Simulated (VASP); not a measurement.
# KBa4Ti5O14F (P4/mmm) in VASP: electric field gradients with r2SCAN

Aim: the electric field gradients of KBa4Ti5O14F with r2SCAN.

Everything below comes from runs of VASP 6.6.1. Logs are shortened: lines on timing, memory, paths and dates and some standing lists are left out, and cuts for length are marked.

### 1 The cell of the first run

It takes space group P4/mmm (No. 123, tetragonal). Conventional cell: a = 4.009 Å, b = 4.009 Å, c = 20.331 Å, α = 90.00°, β = 90.00°, γ = 90.00°. Within 3.7 Å of K (site symmetry 4/mmm) lie 4 F at 2.83 Å and 8 O at 2.88 Å and 8 Ti at 3.54 Å. Within 3.7 Å of Ba (site symmetry 4mm) lie 12 O at 2.80 to 2.89 Å and 8 Ti at 3.41 to 3.52 Å. Within 3.7 Å of Ba (site symmetry 4mm) lie 12 O at 2.83 to 2.86 Å and 8 Ti at 3.47 to 3.49 Å. Ti (site symmetry 4mm) has 6 O at 2.00 to 2.05 Å within 2.7 Å. Ti (site symmetry 4/mmm) has 6 O at 2.00 to 2.03 Å within 2.7 Å. Ti (site symmetry 4mm) has 5 O at 1.94 to 2.01 Å and 1 F at 2.12 Å within 2.6 Å. Within 2.7 Å of O (site symmetry 2mm) lie 2 Ti at 2.00 Å. O (site symmetry mmm) has 2 Ti at 2.00 Å within 2.7 Å.

### 2 Electric field gradients, r2SCAN

Input file POSCAR:

```
KBa4Ti5O14F
1.0
    4.0089040000      0.0000000000      0.0000000000
    0.0000000000      4.0089040000      0.0000000000
    0.0000000000      0.0000000000     20.3307920000
K Ba Ti O F
1 4 5 14 1
Direct
    0.0000000000      0.0000000000      0.5000000000
    0.0000000000      0.0000000000      0.6977290000
    0.0000000000      0.0000000000      0.8996010000
    0.0000000000      0.0000000000      0.1003990000
    0.0000000000      0.0000000000      0.3022710000
    0.5000000000      0.5000000000      0.8007510000
    0.5000000000      0.5000000000      0.1992490000
    0.5000000000      0.5000000000      0.0000000000
    0.5000000000      0.5000000000      0.6044120000
    0.5000000000      0.5000000000      0.3955880000
    0.0000000000      0.5000000000      0.8002030000
    0.0000000000      0.5000000000      0.0000000000
    0.0000000000      0.5000000000      0.1997970000
    0.0000000000      0.5000000000      0.3985030000
    0.0000000000      0.5000000000      0.6014970000
    0.5000000000      0.0000000000      0.8002030000
    0.5000000000      0.5000000000      0.7000570000
    0.5000000000      0.0000000000      0.0000000000
    0.5000000000      0.0000000000      0.1997970000
    0.5000000000      0.5000000000      0.1000450000
    0.5000000000      0.5000000000      0.8999550000
    0.5000000000      0.0000000000      0.3985030000
    0.5000000000      0.0000000000      0.6014970000
    0.5000000000      0.5000000000      0.2999430000
    0.5000000000      0.5000000000      0.5000000000
```

Input file INCAR.step1:

```
ALGO = Normal
EDIFF = 1E-4
ENCUT = 520
GGA = PE
ISMEAR = -1
LASPH = True
LCHARG = False
LREAL = Auto
LWAVE = True
NBANDS = 118
NELM = 100
PREC = Accurate
SIGMA = 0.02
```

Input file INCAR.step2:

```
ALGO = Normal
EDIFF = 1E-8
ENCUT = 520
ISIF = 2
ISMEAR = -1
ISTART = 1
LASPH = True
LCHARG = False
LEFG = True
LMIXTAU = True
LREAL = Auto
LWAVE = False
METAGGA = R2SCAN
NBANDS = 118
NELM = 100
PREC = Accurate
SIGMA = 0.02
```

Input file KPOINTS:

```
k-points
0
Gamma
  5 5 1
```

Potentials or basis: VASP PAW PBE potentials, release 64 (K_sv, Ba_sv, Ti_sv, O, F).

Run with:

```console
$ cat potpaw_PBE.64/K_sv/POTCAR potpaw_PBE.64/Ba_sv/POTCAR potpaw_PBE.64/Ti_sv/POTCAR potpaw_PBE.64/O/POTCAR potpaw_PBE.64/F/POTCAR > POTCAR
$ cp INCAR.step1 INCAR
$ mpirun -np 1 vasp_std > vasp.out
$ cp INCAR.step2 INCAR
$ mpirun -np 1 vasp_std > vasp.out
```

OUTCAR:

```text
EDIFF = 1E-8
   ENCUT = 520
   ISIF = 2
   ISMEAR = -1
   ISTART = 1
   LASPH = True
   LREAL = Auto
   METAGGA = R2SCAN
   NELM = 100
   PREC = Accurate

 ion  position               nearest neighbor table
   1  0.000  0.000  0.500-  25 2.83  25 2.83  25 2.83  25 2.83  14 2.88  14 2.88  15 2.88  15 2.88
                            22 2.88  23 2.88  22 2.88  23 2.88   2 4.02   5 4.02
   2  0.000  0.000  0.698-  15 2.80  23 2.80  15 2.80  23 2.80  17 2.84  17 2.84  17 2.84  17 2.84
                            16 2.89  11 2.89  11 2.89  16 2.89   9 3.41   9 3.41   9 3.41   9 3.41
   3  0.000  0.000  0.900-  21 2.83  21 2.83  21 2.83  21 2.83  16 2.85  16 2.85  11 2.85  11 2.85
                            18 2.86  18 2.86  12 2.86  12 2.86   6 3.47   6 3.47   6 3.47   6 3.47
   4  0.000  0.000  0.100-  20 2.83  20 2.83  20 2.83  20 2.83  19 2.85  19 2.85  13 2.85  13 2.85
                            18 2.86  12 2.86  12 2.86  18 2.86   7 3.47   7 3.47   7 3.47   7 3.47
   5  0.000  0.000  0.302-  14 2.80  22 2.80  14 2.80  22 2.80  24 2.84  24 2.84  24 2.84  24 2.84
                            19 2.89  13 2.89  13 2.89  19 2.89  10 3.41  10 3.41  10 3.41  10 3.41
   6  0.500  0.500  0.801-  11 2.00  16 2.00  16 2.00  11 2.00  21 2.02  17 2.05   3 3.47   3 3.47
                             3 3.47   3 3.47   2 3.52   2 3.52   2 3.52   2 3.52
   7  0.500  0.500  0.199-  13 2.00  19 2.00  19 2.00  13 2.00  20 2.02  24 2.05   4 3.47   4 3.47
                             4 3.47   4 3.47   5 3.52   5 3.52   5 3.52   5 3.52
   8  0.500  0.500  0.000-  12 2.00  18 2.00  18 2.00  12 2.00  20 2.03  21 2.03   3 3.49   4 3.49
                             3 3.49   3 3.49   4 3.49   4 3.49   3 3.49   4 3.49
   9  0.500  0.500  0.604-  17 1.94  15 2.01  23 2.01  23 2.01  15 2.01  25 2.12   2 3.41   2 3.41
[... 4 lines left out ...]
  12  0.000  0.500  0.000-   8 2.00   8 2.00   3 2.86   3 2.86   4 2.86   4 2.86
  13  0.000  0.500  0.200-   7 2.00   7 2.00   4 2.85   4 2.85   5 2.89   5 2.89
  14  0.000  0.500  0.399-  10 2.01  10 2.01   5 2.80   5 2.80   1 2.88   1 2.88
  15  0.000  0.500  0.601-   9 2.01   9 2.01   2 2.80   2 2.80   1 2.88   1 2.88
  16  0.500  0.000  0.800-   6 2.00   6 2.00   3 2.85   3 2.85   2 2.89   2 2.89
  17  0.500  0.500  0.700-   9 1.94   6 2.05   2 2.84   2 2.84   2 2.84   2 2.84
  18  0.500  0.000  0.000-   8 2.00   8 2.00   3 2.86   4 2.86   3 2.86   4 2.86
  19  0.500  0.000  0.200-   7 2.00   7 2.00   4 2.85   4 2.85   5 2.89   5 2.89
  20  0.500  0.500  0.100-   7 2.02   8 2.03   4 2.83   4 2.83   4 2.83   4 2.83
  21  0.500  0.500  0.900-   6 2.02   8 2.03   3 2.83   3 2.83   3 2.83   3 2.83
  22  0.500  0.000  0.399-  10 2.01  10 2.01   5 2.80   5 2.80   1 2.88   1 2.88
  23  0.500  0.000  0.601-   9 2.01   9 2.01   2 2.80   2 2.80   1 2.88   1 2.88
  24  0.500  0.500  0.300-  10 1.94   7 2.05   5 2.84   5 2.84   5 2.84   5 2.84
  25  0.500  0.500  0.500-   9 2.12  10 2.12   1 2.83   1 2.83   1 2.83   1 2.83

  LATTYP: Found a simple tetragonal cell.
 ALAT       =     4.0089040000
 C/A-ratio  =     5.0714090435

  Lattice vectors:

 A1 = (   4.0089040000,   0.0000000000,   0.0000000000)
 A2 = (   0.0000000000,   4.0089040000,   0.0000000000)
 A3 = (   0.0000000000,   0.0000000000,  20.3307920000)
[... 909 lines left out ...]

 VOLUME and BASIS-vectors are now :
 -----------------------------------------------------------------------------
  energy-cutoff  :      520.00
  volume of cell :      326.74
      direct lattice vectors                 reciprocal lattice vectors
     4.008904000  0.000000000  0.000000000     0.249444736  0.000000000  0.000000000
     0.000000000  4.008904000  0.000000000     0.000000000  0.249444736  0.000000000
     0.000000000  0.000000000 20.330792000     0.000000000  0.000000000  0.049186475

 POSITION                                       TOTAL-FORCE (eV/Angst)
 -----------------------------------------------------------------------------------
      0.00000      0.00000     10.16540        -0.000000     -0.000000      0.000000
      0.00000      0.00000     14.18538        -0.000000     -0.000000      0.062045
      0.00000      0.00000     18.28960        -0.000000     -0.000000      0.014664
      0.00000      0.00000      2.04119        -0.000000     -0.000000     -0.014664
      0.00000      0.00000      6.14541        -0.000000     -0.000000     -0.062045
      2.00445      2.00445     16.27990        -0.000000     -0.000000      0.035533
[... 17 lines left out ...]
      2.00445      2.00445      6.09808         0.000000      0.000000      0.012189
      2.00445      2.00445     10.16540        -0.000000     -0.000000      0.000000
 -----------------------------------------------------------------------------------
    total drift:                                0.000000      0.000000      0.000000

  FREE ENERGIE OF THE ION-ELECTRON SYSTEM (eV)
  ---------------------------------------------------
  free  energy   TOTEN  =      -346.4496347636 eV

  energy  without entropy=     -346.4496347636  energy(sigma->0) =     -346.44963476

 Electric field gradients (V/A^2)
---------------------------------------------------------------------
 ion       V_xx      V_yy      V_zz      V_xy      V_xz      V_yz
---------------------------------------------------------------------
   1       4.669     4.669    -9.339    -0.000     0.000     0.000
   2      10.071    10.071   -20.142     0.000     0.000    -0.000
   3       1.179     1.179    -2.357     0.000    -0.000     0.000
   4       1.179     1.179    -2.357    -0.000    -0.000     0.000
   5      10.071    10.071   -20.142     0.000     0.000     0.000
   6      -7.751    -7.751    15.502     0.000     0.000    -0.000
[... 17 lines left out ...]
  24     -18.765   -18.765    37.530     0.000     0.000     0.000
  25     -41.665   -41.665    83.330    -0.000     0.000     0.000
---------------------------------------------------------------------

 Electric field gradients after diagonalization (V/A^2)
 (convention: |V_zz| > |V_xx| > |V_yy|)
----------------------------------------------------------------------
 ion       V_xx      V_yy      V_zz     asymmetry (V_yy - V_xx)/ V_zz
----------------------------------------------------------------------
   1       4.669     4.669    -9.339       0.000
   2      10.071    10.071   -20.142       0.000
   3       1.179     1.179    -2.357       0.000
   4       1.179     1.179    -2.357       0.000
   5      10.071    10.071   -20.142       0.000
   6      -7.751    -7.751    15.502       0.000
[... 17 lines left out ...]
  24     -18.765   -18.765    37.530       0.000
  25     -41.665   -41.665    83.330       0.000
----------------------------------------------------------------------

           NMR quadrupolar parameters

 Cq : quadrupolar parameter    Cq=e*Q*V_zz/h
 eta: asymmetry parameters     (V_yy - V_xx)/ V_zz
 Q  : nuclear electric quadrupole moment in mb (millibarn)
----------------------------------------------------------------------
 ion       Cq(MHz)       eta       Q (mb)
----------------------------------------------------------------------
   1      -0.023       0.000       1.000
   2      -0.049       0.000       1.000
   3      -0.006       0.000       1.000
   4      -0.006       0.000       1.000
   5      -0.049       0.000       1.000
   6       0.037       0.000       1.000
[... 17 lines left out ...]
  24       0.091       0.000       1.000
  25       0.201       0.000       1.000
----------------------------------------------------------------------
```

OSZICAR.step1:

```text
N       E                     dE             d eps       ncg     rms          rms(c)
DAV:   1     0.277090941707E+04    0.27709E+04   -0.99273E+04  1416   0.184E+03
DAV:   2     0.313903749337E+03   -0.24570E+04   -0.23312E+04  1484   0.545E+02
DAV:   3    -0.207821929641E+03   -0.52173E+03   -0.50373E+03  1776   0.228E+02
DAV:   4    -0.247214214151E+03   -0.39392E+02   -0.39291E+02  2008   0.666E+01
DAV:   5    -0.249703284937E+03   -0.24891E+01   -0.24881E+01  2256   0.133E+01    0.500E+01
DAV:   6    -0.194476172973E+03    0.55227E+02   -0.33055E+02  2120   0.783E+01    0.220E+01
DAV:   7    -0.195640910986E+03   -0.11647E+01   -0.64020E+01  1976   0.277E+01    0.132E+01
DAV:   8    -0.195390469344E+03    0.25044E+00   -0.12906E+01  1920   0.165E+01    0.839E+00
DAV:   9    -0.194731434406E+03    0.65903E+00   -0.42674E+00  1944   0.911E+00    0.233E+00
DAV:  10    -0.194719050328E+03    0.12384E-01   -0.37734E-01  1912   0.278E+00    0.134E+00
DAV:  11    -0.194744567368E+03   -0.25517E-01   -0.21727E-01  1818   0.153E+00    0.121E+00
DAV:  12    -0.194721456496E+03    0.23111E-01   -0.10110E-01  1880   0.134E+00    0.198E-01
DAV:  13    -0.194721853499E+03   -0.39700E-03   -0.58143E-03  1728   0.335E-01    0.102E-01
DAV:  14    -0.194721849545E+03    0.39545E-05   -0.76880E-04  1872   0.112E-01
   1 F= -.19472185E+03 E0= -.19472185E+03  d E =-.270193E-13
```

Run time: 20 min. Hardware: 1 thread of Intel Xeon Platinum 8488C (Sapphire Rapids), shared host; peak memory 0.52 GiB.

What came out:

```yaml
Free_energy: -346.4496 eV
Pressure: -3.6 GPa
Largest_force: 0.062 eV/Å
Band_gap_on_the_k_mesh: 1.60 eV (least direct gap 2.03 eV)
Largest_electric_field_gradient_by_atom: K -9.3; Ba -20.1, -2.4 (each value once); Ti +15.5, +13.8, +43.2 (each value once); O +29.5, +29.2, +30.7, +37.5, +35.9 (each value once); F +83.3 V/Å²
```

Forces on the atoms (eV/Å):
```
K    0.000  0.000  0.000
Ba   0.000  0.000  0.062
Ba   0.000  0.000  0.015
Ba   0.000  0.000 -0.015
Ba   0.000  0.000 -0.062
Ti   0.000  0.000  0.036
Ti   0.000  0.000 -0.036
Ti   0.000  0.000  0.000
Ti   0.000  0.000  0.029
Ti   0.000  0.000 -0.029
O    0.000  0.000  0.012
O    0.000  0.000  0.000
O    0.000  0.000 -0.012
O    0.000  0.000 -0.022
O    0.000  0.000  0.022
O    0.000  0.000  0.012
O    0.000  0.000 -0.012
O    0.000  0.000  0.000
O    0.000  0.000 -0.012
O    0.000  0.000 -0.004
O    0.000  0.000  0.004
O    0.000  0.000 -0.022
O    0.000  0.000  0.022
O    0.000  0.000  0.012
F    0.000  0.000  0.000
```

Stress tensor (GPa, compression positive):
```
-3.67  0.00  0.00
 0.00 -3.67  0.00
 0.00  0.00 -3.54
```

Electric field gradients, principal values (V/Å²):
| atom | least | middle | greatest (by size) |
| --- | --- | --- | --- |
| 1 K | 4.669 | 4.669 | -9.339 |
| 2 Ba | 10.071 | 10.071 | -20.142 |
| 3 Ba | 1.179 | 1.179 | -2.357 |
| 4 Ba | 1.179 | 1.179 | -2.357 |
| 5 Ba | 10.071 | 10.071 | -20.142 |
| 6 Ti | -7.751 | -7.751 | 15.502 |
| 7 Ti | -7.751 | -7.751 | 15.502 |
| 8 Ti | -6.886 | -6.886 | 13.773 |
| 9 Ti | -21.611 | -21.611 | 43.223 |
| 10 Ti | -21.611 | -21.611 | 43.223 |
| 11 O | -10.747 | -18.763 | 29.510 |
| 12 O | -11.504 | -17.684 | 29.188 |
| 13 O | -10.747 | -18.763 | 29.510 |
| 14 O | -2.924 | -27.823 | 30.747 |
| 15 O | -2.924 | -27.823 | 30.747 |
| 16 O | -10.747 | -18.763 | 29.510 |
| 17 O | -18.765 | -18.765 | 37.530 |
| 18 O | -11.504 | -17.684 | 29.188 |
| 19 O | -10.747 | -18.763 | 29.510 |
| 20 O | -17.928 | -17.928 | 35.856 |
| 21 O | -17.928 | -17.928 | 35.856 |
| 22 O | -2.924 | -27.823 | 30.747 |
| 23 O | -2.924 | -27.823 | 30.747 |
| 24 O | -18.765 | -18.765 | 37.530 |
| 25 F | -41.665 | -41.665 | 83.330 |

Caveat: the cell stands under tension; without QUAD_EFG the Cq values of the log hold for a quadrupole moment of 1 mb, not for the nuclei; the PAW data sets were made with another functional, which shifts forces and pressure a little; spin-orbit coupling is left out, which moves the levels of the heavy elements.
